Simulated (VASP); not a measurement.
# ZnPt (P4/mmm) in VASP: a series of runs, part 2 of 2

VASP 6.6.1.

## (4) Electric field gradients, PBEsol (zz strain of -2 %)

INCAR reads:

```
SYSTEM = ZnPt
PREC = Accurate
ENCUT = 400
EDIFF = 1E-8
ISMEAR = -1
SIGMA = 0.05
LREAL = .False.
LASPH = .True.
NELM = 120
ALGO = Normal
ISIF = 2
LWAVE = .False.
LCHARG = .False.
GGA = PS
LEFG = .True.
NBANDS = 18
GGA_COMPAT = .False.
```

KPOINTS reads:

```
Automatic mesh
0
Gamma
  11 11 9
  0 0 0
```

POSCAR reads:

```
ZnPt
1.0
    2.8640000000      0.0000000000      0.0000000000
    0.0000000000      2.8640000000      0.0000000000
    0.0000000000      0.0000000000      3.4398000000
Zn Pt
1 1
Direct
    0.5000000000      0.5000000000      0.5000000000
    0.0000000000      0.0000000000      0.0000000000
```

Potentials or basis: VASP PAW PBE potentials, release 64 (Zn, Pt).

On the command line:

```bash
$ cat potpaw_PBE.64/Zn/POTCAR potpaw_PBE.64/Pt/POTCAR > POTCAR
$ mpirun -np 1 vasp_std > vasp.out
```

OUTCAR:

```text
SYSTEM = ZnPt
   PREC = Accurate
   ENCUT = 400
   EDIFF = 1E-8
   ISMEAR = -1
   LREAL = .False.
   LASPH = .True.
   NELM = 120
   ISIF = 2
   GGA = PS

 ion  position               nearest neighbor table
   1  0.500  0.500  0.500-   2 2.66   2 2.66   2 2.66   2 2.66   2 2.66   2 2.66   2 2.66   2 2.66

   2  0.000  0.000  0.000-   1 2.66   1 2.66   1 2.66   1 2.66   1 2.66   1 2.66   1 2.66   1 2.66

  LATTYP: Found a simple tetragonal cell.
 ALAT       =     2.8640000000
 C/A-ratio  =     1.2010474860

  Lattice vectors:

 A1 = (   2.8640000000,   0.0000000000,   0.0000000000)
 A2 = (   0.0000000000,   2.8640000000,   0.0000000000)
 A3 = (   0.0000000000,   0.0000000000,   3.4398000000)

Analysis of symmetry for initial positions (statically):
=====================================================================
 Subroutine PRICEL returns:
 Original cell was already a primitive cell.

 Routine SETGRP: Setting up the symmetry group for a
 simple tetragonal supercell.

 Subroutine GETGRP returns: Found 16 space group operations
 (whereof 16 operations were pure point group operations)
 out of a pool of 16 trial point group operations.

The static configuration has the point symmetry D_4h.

Analysis of symmetry for dynamics (positions and initial velocities):
=====================================================================
 Subroutine PRICEL returns:
 Original cell was already a primitive cell.

 Routine SETGRP: Setting up the symmetry group for a
 simple tetragonal supercell.

 Subroutine GETGRP returns: Found 16 space group operations
 (whereof 16 operations were pure point group operations)
[... 160 lines left out ...]
      2      -0.3051      2.00000
      3      -0.2478      2.00000
      4       0.5447      2.00000
      5       0.5447      2.00000
      6       0.7758      2.00000
[... 481 lines left out ...]
      5       0.5859      2.00000
      6       0.7316      2.00000
[... 10 lines left out ...]
     17      24.6877      0.00000
     18      25.8297      0.00000

 [... further k-points ...]

------------------------ aborting loop because EDIFF is reached ----------------------------------------

  FORCE on cell =-STRESS in cart. coord.  units (eV):
  Direction    XX          YY          ZZ          XY          YZ          ZX
  --------------------------------------------------------------------------------------
  -------------------------------------------------------------------------------------
  Total       -0.4611294     -0.4611294     -0.2418982      0.0000000      0.0000000      0.0000000
  in kB      -26.1850958    -26.1850958    -13.7361168      0.0000000      0.0000000      0.0000000
  external PRESSURE =     -22.0354362 kB  Pullay stress =       0.0000000 kB

 VOLUME and BASIS-vectors are now :
 -----------------------------------------------------------------------------
  energy-cutoff  :      400.00
  volume of cell :       28.21
      direct lattice vectors                 reciprocal lattice vectors
     2.864000000  0.000000000  0.000000000     0.349162011  0.000000000  0.000000000
     0.000000000  2.864000000  0.000000000     0.000000000  0.349162011  0.000000000
     0.000000000  0.000000000  3.439800000     0.000000000  0.000000000  0.290714576

 POSITION                                       TOTAL-FORCE (eV/Angst)
 -----------------------------------------------------------------------------------
      1.43200      1.43200      1.71990         0.000000      0.000000      0.000000
      0.00000      0.00000      0.00000         0.000000      0.000000      0.000000
 -----------------------------------------------------------------------------------
    total drift:                               -0.000000      0.000000      0.000000

  FREE ENERGIE OF THE ION-ELECTRON SYSTEM (eV)
  ---------------------------------------------------
  free  energy   TOTEN  =        -9.6727520232 eV

  energy  without entropy=       -9.6677274156  energy(sigma->0) =       -9.67023972

 Electric field gradients (V/A^2)
---------------------------------------------------------------------
 ion       V_xx      V_yy      V_zz      V_xy      V_xz      V_yz
---------------------------------------------------------------------
   1       9.450     9.450   -18.901    -0.000     0.000    -0.000
   2     -89.925   -89.925   179.849    -0.000     0.000    -0.000
---------------------------------------------------------------------

 Electric field gradients after diagonalization (V/A^2)
 (convention: |V_zz| > |V_xx| > |V_yy|)
----------------------------------------------------------------------
 ion       V_xx      V_yy      V_zz     asymmetry (V_yy - V_xx)/ V_zz
----------------------------------------------------------------------
   1       9.450     9.450   -18.901       0.000
   2     -89.925   -89.925   179.849       0.000
----------------------------------------------------------------------

           NMR quadrupolar parameters

 Cq : quadrupolar parameter    Cq=e*Q*V_zz/h
 eta: asymmetry parameters     (V_yy - V_xx)/ V_zz
 Q  : nuclear electric quadrupole moment in mb (millibarn)
----------------------------------------------------------------------
 ion       Cq(MHz)       eta       Q (mb)
----------------------------------------------------------------------
   1      -0.046       0.000       1.000
   2       0.435       0.000       1.000
----------------------------------------------------------------------
```

OSZICAR:

```text
N       E                     dE             d eps       ncg     rms          rms(c)
DAV:   1     0.100261226188E+03    0.10026E+03   -0.94308E+03  4060   0.137E+03
DAV:   2    -0.589544571711E+01   -0.10616E+03   -0.10058E+03  3896   0.263E+02
DAV:   3    -0.101141805062E+02   -0.42187E+01   -0.41839E+01  4252   0.579E+01
DAV:   4    -0.101504805922E+02   -0.36300E-01   -0.36290E-01  4204   0.476E+00
DAV:   5    -0.101509566665E+02   -0.47607E-03   -0.47607E-03  4168   0.586E-01    0.107E+01
DAV:   6    -0.972214964586E+01    0.42881E+00   -0.10749E+00  4314   0.189E+01    0.553E+00
DAV:   7    -0.968289218764E+01    0.39257E-01   -0.44420E-02  5346   0.320E+00    0.248E+00
DAV:   8    -0.967290836203E+01    0.99838E-02   -0.11455E-02  4170   0.111E+00    0.182E-01
DAV:   9    -0.967276965060E+01    0.13871E-03   -0.47233E-04  4590   0.587E-01    0.776E-02
DAV:  10    -0.967275192282E+01    0.17728E-04   -0.11382E-04  4010   0.842E-02    0.197E-02
DAV:  11    -0.967275200934E+01   -0.86514E-07   -0.79035E-06  4378   0.259E-02    0.404E-03
DAV:  12    -0.967275199341E+01    0.15928E-07   -0.52001E-07  4736   0.123E-02    0.928E-04
DAV:  13    -0.967275203566E+01   -0.42256E-07   -0.58810E-08  4096   0.247E-03    0.456E-04
DAV:  14    -0.967275202267E+01    0.12989E-07   -0.14266E-09  2068   0.328E-04    0.907E-05
DAV:  15    -0.967275202320E+01   -0.52478E-09   -0.24716E-10  1988   0.253E-04
   1 F= -.96727520E+01 E0= -.96702397E+01  d E =-.502461E-02
```

Run time: 16 s. Hardware: 1 thread of Intel Xeon 8481C, shared host; peak memory 0.16 GiB.

What came out:

| Quantity | Value |
| --- | --- |
| Free energy | -9.6728 eV |
| Pressure | -2.2 GPa |
| Band gap on the k mesh | zero (bands 11 and 12 overlap by 4.20 eV) |
| Largest electric field gradient by atom | Zn -18.9; Pt +179.8 V/Å² |

Stress tensor (GPa, compression positive):
```
-2.62  0.00  0.00
 0.00 -2.62  0.00
 0.00  0.00 -1.37
```

Electric field gradients, principal values (V/Å²):
| atom | least | middle | greatest (by size) |
| --- | --- | --- | --- |
| 1 Zn | 9.450 | 9.450 | -18.901 |
| 2 Pt | -89.925 | -89.925 | 179.849 |

Caveat: the cell differs from its parent crystal (zz strain of -2 %); without QUAD_EFG the Cq values of the log hold for a quadrupole moment of 1 mb, not for the nuclei; the PAW data sets were made with another functional, which shifts forces and pressure a little; spin-orbit coupling is left out, which moves the levels of the heavy elements.
